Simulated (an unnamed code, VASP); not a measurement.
# Cross-check of P between VASP and the unnamed code, part 2 of 2

One calculation is typed for both programs; each brings its own data sets. How far apart do they land? The cell is taken from a series of runs on this material, whose earlier steps may have relaxed, scaled, displaced or heated it; both programs get it as it stands.

VASP 6.6.1 and the unnamed code.

So far: Starting point; the unnamed code: zone-centre phonons, PBE with D3(BJ).

### 3. VASP: zone-centre phonons, PBE with D3(BJ)

Level of this step: PBE with D3(BJ); plane waves and PAW (P) (VASP).

The same cell, functional, mesh and smearing now go to VASP, with its own data sets.

Lines of VASP's logs that name or quote its potential files are left out.

INCAR

```
SYSTEM = P
PREC = Accurate
ENCUT = 500
EDIFF = 1E-08
NELM = 120
ISMEAR = 1
SIGMA = 0.2
LREAL = .FALSE.
ALGO = Normal
GGA = PE
IVDW = 12
NBANDS = 16
LORBIT = 11
LWAVE = .FALSE.
LCHARG = .FALSE.
ISIF = 2
IBRION = 6
NFREE = 2
POTIM = 0.015
NSW = 1
LASPH = .TRUE.
GGA_COMPAT = .FALSE.
KPAR = 2
```

POSCAR

```
P
1.0
    1.6113435726     -4.9453412044      0.0000000000
    1.6113435726      4.9453412044      0.0000000000
    0.0000000000      0.0000000000      4.2879860292
P
4
Direct
    0.8911506924      0.1088493076      0.0746031284
    0.6088493076      0.3911506924      0.5746031284
    0.1088493076      0.8911506924      0.9253968716
    0.3911506924      0.6088493076      0.4253968716
```

KPOINTS

```
Automatic mesh
0
Gamma
16 16 12
0 0 0
```

Potentials, in the order of the species: P (PBE family, release 64).

On the command line:

```bash
mpirun -np 2 vasp_std
```

Numbers of over 12 decimals in the logs are rounded to 6 here.

Output:

```text
[banner, memory and clock lines left out]
running    2 mpi-ranks, on    1 nodes
 distrk:  each k-point on    1 cores,    2 groups
 distr:  one band on    1 cores,    1 groups

 POSCAR found type information on POSCAR P
 POSCAR found :  1 types and       4 ions
 LDA part: xc-table for (Slater+PW92), standard interpolation
 POSCAR, INCAR and KPOINTS ok, starting setup
 FFT: planning ... GRIDC
 FFT: planning ... GRID_SOFT
 FFT: planning ... GRID
 WAVECAR not read
 entering main loop
       N       E                     dE             d eps       ncg     rms          rms(c)
DAV:   1     0.558011422285E+02    0.55801E+02   -0.83323E+03 16352   0.104E+03
DAV:   2    -0.183950484987E+02   -0.74196E+02   -0.71613E+02 22312   0.160E+02
DAV:   3    -0.214128539998E+02   -0.30178E+01   -0.30022E+01 22368   0.344E+01
DAV:   4    -0.214410227806E+02   -0.28169E-01   -0.28161E-01 20440   0.399E+00
DAV:   5    -0.214414803724E+02   -0.45759E-03   -0.45757E-03 22512   0.464E-01    0.108E+01
DAV:   6    -0.213221917394E+02    0.11929E+00   -0.79668E-02 20000   0.163E+00    0.632E+00
DAV:   7    -0.212776590079E+02    0.44533E-01   -0.12656E-01 21360   0.208E+00    0.377E-01
DAV:   8    -0.212769546998E+02    0.70431E-03   -0.16450E-02 18912   0.815E-01    0.191E-01
DAV:   9    -0.212770243936E+02   -0.69694E-04   -0.60315E-04 22152   0.164E-01    0.879E-02
DAV:  10    -0.212770290099E+02   -0.46163E-05   -0.87724E-05 20592   0.558E-02    0.374E-02
DAV:  11    -0.212770353132E+02   -0.63033E-05   -0.13017E-05 20808   0.275E-02    0.140E-02
DAV:  12    -0.212770354504E+02   -0.13719E-06   -0.30188E-07 21312   0.364E-03    0.557E-03
DAV:  13    -0.212770354411E+02    0.92903E-08   -0.25948E-07 19504   0.341E-03    0.177E-03
DAV:  14    -0.212770354767E+02   -0.35669E-07   -0.22735E-08 15872   0.978E-04    0.281E-04
DAV:  15    -0.212770354834E+02   -0.66689E-08   -0.26998E-09 10520   0.388E-04
   1 F= -.22919815E+02 E0= -.22920143E+02  d E =0.982064E-03
[...]
2 F= -.22918499E+02 E0= -.22918825E+02  d E =0.980073E-03
[...]
3 F= -.22918499E+02 E0= -.22918825E+02  d E =0.980075E-03
[...]
4 F= -.22918093E+02 E0= -.22918430E+02  d E =0.101047E-02
[...]
5 F= -.22919433E+02 E0= -.22919751E+02  d E =0.952945E-03
[...]
6 F= -.22919014E+02 E0= -.22919356E+02  d E =0.102460E-02
 Finite differences progress:
  Degree of freedom:   3/  3
  Displacement:        1/  2
  Total:               5/  6
 bond charge predicted
       N       E                     dE             d eps       ncg     rms          rms(c)
DAV:   1    -0.212732350703E+02    0.30169E-02   -0.35649E-01 27456   0.328E+00    0.376E-01
DAV:   2    -0.212747936787E+02   -0.15586E-02   -0.17782E-02 37792   0.850E-01    0.990E-02
DAV:   3    -0.212747353978E+02    0.58281E-04   -0.29558E-04 31640   0.119E-01    0.574E-02
DAV:   4    -0.212747283286E+02    0.70693E-05   -0.73611E-05 36544   0.511E-02    0.311E-02
DAV:   5    -0.212747284771E+02   -0.14850E-06   -0.63949E-06 33384   0.162E-02    0.161E-02
DAV:   6    -0.212747282882E+02    0.18892E-06   -0.11322E-06 34920   0.633E-03    0.416E-03
DAV:   7    -0.212747283532E+02   -0.64982E-07   -0.23757E-07 35784   0.275E-03    0.827E-04
DAV:   8    -0.212747283781E+02   -0.24986E-07   -0.98049E-09 18248   0.648E-04    0.343E-04
DAV:   9    -0.212747283899E+02   -0.11745E-07   -0.17709E-09 16456   0.288E-04    0.141E-04
DAV:  10    -0.212747283938E+02   -0.39126E-08   -0.35486E-10 15752   0.149E-04
   7 F= -.22917519E+02 E0= -.22917829E+02  d E =0.931905E-03
 Finite differences progress:
  Degree of freedom:   3/  3
  Displacement:        2/  2
  Total:               6/  6
```

OUTCAR, selected parts (step 3):

```text
ion  position               nearest neighbor table
   1  0.891  0.109  0.075-   4 2.20   4 2.20   3 2.25
   2  0.609  0.391  0.575-   3 2.20   3 2.20   4 2.25
   3  0.109  0.891  0.925-   2 2.20   2 2.20   1 2.25
   4  0.391  0.609  0.425-   1 2.20   1 2.20   2 2.25

  LATTYP: Found a base centered orthorhombic cell.
 ALAT       =     3.2226871452
 B/A-ratio  =     3.0690793003
 C/A-ratio  =     1.3305623028

 Subroutine GETGRP returns: Found  8 space group operations
 (whereof  4 operations were pure point group operations)

The static configuration has the point symmetry C_2h.
 The point group associated with its full space group is D_2h.

 Found    511 irreducible k-points:

   k-points           NKPTS =    511   k-points in BZ     NKDIM =    511   number of bands    NBANDS=     16

   dimension x,y,z NGX =    40 NGY =   40 NGZ =   32
   dimension x,y,z NGXF=    80 NGYF=   80 NGZF=   64

   ENCUT  =  500.0 eV  36.75 Ry    6.06 a.u.   9.48  9.48  7.82*2*pi/ulx,y,z

   NELECT =      20.0000    total number of electrons

 k-points in reciprocal lattice and weights: Automatic mesh
   0.00000000  0.00000000  0.00000000       0.000
   0.06250000  0.00000000  0.00000000       0.001
   0.12500000  0.00000000  0.00000000       0.001
   0.18750000  0.00000000  0.00000000       0.001
   0.25000000  0.00000000  0.00000000       0.001
   0.31250000 -0.00000000  0.00000000       0.001
   0.37500000  0.00000000  0.00000000       0.001
   0.43750000  0.00000000  0.00000000       0.001
   0.50000000  0.00000000  0.00000000       0.001
[...]
15      12.8831      0.00000
    ...

 k-point     3 :       0.1250    0.0000    0.0000
  band No.  band energies     occupation
    ...
      6       2.7654      2.00000
      7       3.2056      2.00000
      8       4.7926      2.00000
      9       4.8784      2.00000
     10       6.2974      2.00000
     11       8.7217     -0.00000
     12      10.3565     -0.00000
     13      10.8797     -0.00000
     14      11.4886     -0.00000
     15      12.1408      0.00000
    ...

 k-point     4 :       0.1875    0.0000    0.0000
  band No.  band energies     occupation
    ...
      6       2.5633      2.00000
      7       2.9963      2.00000
      8       4.6849      2.00000
      9       4.8847      2.00000
     10       6.4753      2.00000
     11       8.9104     -0.00000
     12       9.6428     -0.00000
     13      11.1085     -0.00000
     14      11.2993     -0.00000
     15      12.0633      0.00000
    ...

 k-point     5 :       0.2500    0.0000    0.0000
  band No.  band energies     occupation
    ...
      6       2.1149      2.00000
      7       3.3104      2.00000
      8       4.6436      2.00000
      9       4.9896      2.00000
     10       6.5095      2.00000
     11       8.5118     -0.00000
     12       9.6496     -0.00000
     13      10.2047     -0.00000
     14      10.4948     -0.00000
     15      11.4204     -0.00000
    ...

 Edisp (eV)   -1.64279

  Total       1.92745     1.08747    -0.40257     0.00000     0.08432     0.00000
  in kB      45.18825    25.49541    -9.43799     0.00000     1.97684     0.00000
  external pressure =       20.42 kB  Pullay stress =        0.00 kB

  energy-cutoff  :      500.00
  volume of cell :       68.34
      direct lattice vectors                 reciprocal lattice vectors
     1.611343573 -4.945341204  0.000000000     0.310300055 -0.101105258  0.000000000
     1.611343573  4.945341204  0.000000000     0.310300055  0.101105258  0.000000000
     0.000000000  0.000000000  4.287986029     0.000000000  0.000000000  0.233209715

 POSITION                                       TOTAL-FORCE (eV/Angst)
 -----------------------------------------------------------------------------------
      1.61134     -3.86875      0.30490         0.000000     -0.038992      0.253873
      1.61134     -1.07659      2.46389         0.000000      0.031956      0.019026
      1.61134      3.86875      3.96809         0.000000      0.039186     -0.061615
      1.61134      1.07659      1.82410         0.000000     -0.032150     -0.211283
 -----------------------------------------------------------------------------------
    total drift:                               -0.000000     -0.000016      0.000044

  FREE ENERGIE OF THE ION-ELECTRON SYSTEM (eV)
  ---------------------------------------------------
  free  energy   TOTEN  =       -22.9175185328 eV

  energy  without entropy=      -22.9184504378  energy(sigma->0) =      -22.91782917

 Eigenvectors and eigenvalues of the dynamical matrix
 ----------------------------------------------------

   1 f  =   14.331403 THz    90.046862 2PiTHz  478.044152 cm-1    59.269894 meV
             X         Y         Z           dx          dy          dz
      1.611344 -3.868747  0.319897     0.000000    0.000006   -0.500000
      1.611344 -1.076594  2.463890     0.000000    0.000006    0.500000
      1.611344  3.868747  3.968089    -0.000000    0.000006   -0.500000
      1.611344  1.076594  1.824096    -0.000000    0.000006    0.500000

   2 f  =   13.835008 THz    86.927922 2PiTHz  461.486209 cm-1    57.216972 meV
             X         Y         Z           dx          dy          dz
      1.611344 -3.868747  0.319897     0.000000    0.159231    0.473968
      1.611344 -1.076594  2.463890     0.000000   -0.159231    0.473968
      1.611344  3.868747  3.968089    -0.000000   -0.159231   -0.473968
      1.611344  1.076594  1.824096    -0.000000    0.159231   -0.473968

   3 f  =   13.236614 THz    83.168096 2PiTHz  441.525905 cm-1    54.742211 meV
             X         Y         Z           dx          dy          dz
      1.611344 -3.868747  0.319897     0.500000   -0.000000   -0.000000
      1.611344 -1.076594  2.463890     0.500000   -0.000000   -0.000000
      1.611344  3.868747  3.968089    -0.500000    0.000000    0.000000
      1.611344  1.076594  1.824096    -0.500000    0.000000    0.000000

   4 f  =   12.898839 THz    81.045793 2PiTHz  430.258939 cm-1    53.345286 meV
             X         Y         Z           dx          dy          dz
      1.611344 -3.868747  0.319897    -0.500000   -0.000000    0.000000
      1.611344 -1.076594  2.463890     0.500000   -0.000000   -0.000000
      1.611344  3.868747  3.968089    -0.500000    0.000000   -0.000000
      1.611344  1.076594  1.824096     0.500000    0.000000    0.000000

   5 f  =   12.326478 THz    77.449543 2PiTHz  411.167036 cm-1    50.978192 meV
             X         Y         Z           dx          dy          dz
      1.611344 -3.868747  0.319897     0.000000   -0.498753    0.035289
      1.611344 -1.076594  2.463890    -0.000000   -0.498753   -0.035289
      1.611344  3.868747  3.968089     0.000000    0.498753   -0.035289
      1.611344  1.076594  1.824096    -0.000000    0.498753    0.035289

   6 f  =   11.009228 THz    69.173020 2PiTHz  367.228322 cm-1    45.530489 meV
             X         Y         Z           dx          dy          dz
      1.611344 -3.868747  0.319897     0.000000    0.473968   -0.159231
      1.611344 -1.076594  2.463890     0.000000   -0.473968   -0.159231
      1.611344  3.868747  3.968089    -0.000000   -0.473968    0.159231
      1.611344  1.076594  1.824096    -0.000000    0.473968    0.159231

   7 f  =    6.661650 THz    41.856380 2PiTHz  222.208716 cm-1    27.550357 meV
             X         Y         Z           dx          dy          dz
      1.611344 -3.868747  0.319897     0.000000    0.035289    0.498753
      1.611344 -1.076594  2.463890    -0.000000    0.035289   -0.498753
      1.611344  3.868747  3.968089    -0.000000   -0.035289   -0.498753
      1.611344  1.076594  1.824096     0.000000   -0.035289    0.498753

   8 f  =    5.277421 THz    33.159013 2PiTHz  176.035811 cm-1    21.825649 meV
             X         Y         Z           dx          dy          dz
      1.611344 -3.868747  0.319897     0.500000   -0.000000   -0.000000
      1.611344 -1.076594  2.463890    -0.500000    0.000000   -0.000000
      1.611344  3.868747  3.968089    -0.500000   -0.000000   -0.000000
      1.611344  1.076594  1.824096     0.500000    0.000000   -0.000000

   9 f  =    3.943201 THz    24.775861 2PiTHz  131.531019 cm-1    16.307761 meV
             X         Y         Z           dx          dy          dz
      1.611344 -3.868747  0.319897    -0.000000   -0.500000    0.000049
      1.611344 -1.076594  2.463890    -0.000000    0.500000    0.000049
      1.611344  3.868747  3.968089     0.000000   -0.500000    0.000049
      1.611344  1.076594  1.824096    -0.000000    0.500000    0.000049

  10 f/i=    0.000000 THz     0.000000 2PiTHz    0.000000 cm-1     0.000000 meV
             X         Y         Z           dx          dy          dz
      1.611344 -3.868747  0.319897     0.500000    0.000000   -0.000000
      1.611344 -1.076594  2.463890     0.500000    0.000000   -0.000000
      1.611344  3.868747  3.968089     0.500000    0.000000   -0.000000
      1.611344  1.076594  1.824096     0.500000    0.000000   -0.000000

  11 f/i=    0.000180 THz     0.001130 2PiTHz    0.005999 cm-1     0.000744 meV
             X         Y         Z           dx          dy          dz
      1.611344 -3.868747  0.319897    -0.000000    0.500000    0.000006
      1.611344 -1.076594  2.463890    -0.000000    0.500000   -0.000006
      1.611344  3.868747  3.968089    -0.000000    0.500000    0.000006
      1.611344  1.076594  1.824096    -0.000000    0.500000   -0.000006

  12 f/i=    0.000390 THz     0.002449 2PiTHz    0.013004 cm-1     0.001612 meV
             X         Y         Z           dx          dy          dz
      1.611344 -3.868747  0.319897    -0.000000   -0.000049   -0.500000
      1.611344 -1.076594  2.463890    -0.000000    0.000049   -0.500000
      1.611344  3.868747  3.968089    -0.000000   -0.000049   -0.500000
      1.611344  1.076594  1.824096    -0.000000    0.000049   -0.500000

 ELASTIC MODULI CONTR FROM IONIC RELAXATION (kBar)
 Direction    XX          YY          ZZ          XY          YZ          ZX
 --------------------------------------------------------------------------------
 XX        -160.4778   -175.9094   -395.3823     -0.0000      0.0000     -0.0000
 YY        -175.9094  -1119.1055   -240.1131     -0.0000      0.0000      0.0000
 ZZ        -395.3823   -240.1131  -1014.4697     -0.0000      0.0000     -0.0000
 XY          -0.0000     -0.0000     -0.0000   -360.3404      0.0000     -0.0000
 YZ           0.0000      0.0000      0.0000      0.0000   -524.4780      0.0000
 ZX          -0.0000      0.0000     -0.0000     -0.0000      0.0000   -687.8360
 --------------------------------------------------------------------------------

 total charge
# of ion       s       p       d       tot
------------------------------------------
    1        1.086   1.383   0.000   2.470
    2        1.086   1.383   0.000   2.470
    3        1.086   1.383   0.000   2.470
    4        1.086   1.383   0.000   2.470
--------------------------------------------------
tot          4.345   5.534   0.000   9.879

[... 1 further part left out ...]
```

CONTCAR:

```
P
   1.00000000000000
     1.6113435726000001   -4.9453412044000000    0.0000000000000000
     1.6113435726000001    4.9453412044000000    0.0000000000000000
     0.0000000000000000    0.0000000000000000    4.2879860291999998
  P
     4
Direct
     0.8911506923999964    0.1088493076000034    0.0711049826742781
     0.6088493076000034    0.3911506923999966    0.5746031283999997
     0.1088493076000034    0.8911506923999966    0.9253968716000003
     0.3911506923999966    0.6088493076000034    0.4253968716000003
```

Levels, forces or a CONTCAR printed for this step are those of its last displaced cell, not of the structure at rest.

### 4. Differences

Known differences besides the potentials themselves: the cutoff is 420 eV in the unnamed code and 500 eV in VASP; the unnamed code takes the dispersion share of the force constants at frozen C6 weights, VASP differentiates the full forces; VASP uses finite displacements, the unnamed code perturbation theory. Total energies have different zeros and are not compared.

The two programs side by side:

| quantity | unnamed code | VASP | difference |
| --- | --- | --- | --- |
| optical mode 1 (cm⁻¹) | 129.4 | 131.5 | -1.64 % |
| optical mode 2 (cm⁻¹) | 174.4 | 176.0 | -0.91 % |
| optical mode 3 (cm⁻¹) | 221.8 | 222.2 | -0.20 % |
| optical mode 4 (cm⁻¹) | 368.7 | 367.2 | +0.39 % |
| optical mode 5 (cm⁻¹) | 411.0 | 411.2 | -0.04 % |
| optical mode 6 (cm⁻¹) | 432.3 | 430.3 | +0.47 % |
| optical mode 7 (cm⁻¹) | 443.1 | 441.5 | +0.36 % |
| optical mode 8 (cm⁻¹) | 463.9 | 461.5 | +0.51 % |
| optical mode 9 (cm⁻¹) | 479.6 | 478.0 | +0.33 % |

Modes are paired by rising frequency, not by their patterns, so a pair may set unlike modes beside each other; they are those without the splitting of longitudinal modes.

### 5. Summary of results

| Property | Result |
| --- | --- |
| r.m.s. difference of the optical zone-centre modes, each program's sorted by frequency (zone-centre phonons, PBE with D3(BJ)) | 1.6 cm⁻¹ |
| difference in optical mode 1 (zone-centre phonons, PBE with D3(BJ)) | -1.6 % |

What this shows: The r.m.s. difference of the optical zone-centre modes, each program's sorted by frequency is 1.6 cm⁻¹ (zone-centre phonons, PBE with D3(BJ)). Among the rows given in per cent, the largest difference of the zone-centre phonons, PBE with D3(BJ) pair is in optical mode 1, -1.6 %. Such differences can come from data sets, numerical settings and the points named under the comparisons, not from the functional's error against experiment.

[Lines on the potential files, build, host, timing and source positions are cut from VASP's logs without a mark.]

[Logs are printed without paths, hosts, clocks, repeated set-up lines and the standing remarks that a program may print on its own settings, such as how far it seeks lower states.]

[Hosts, paths, dates, database ids (printed as entryN), source tags and the programs' standing remarks are cut or masked in the printed files.]

[VASP runs that did not converge can be left out without a line of their own.]
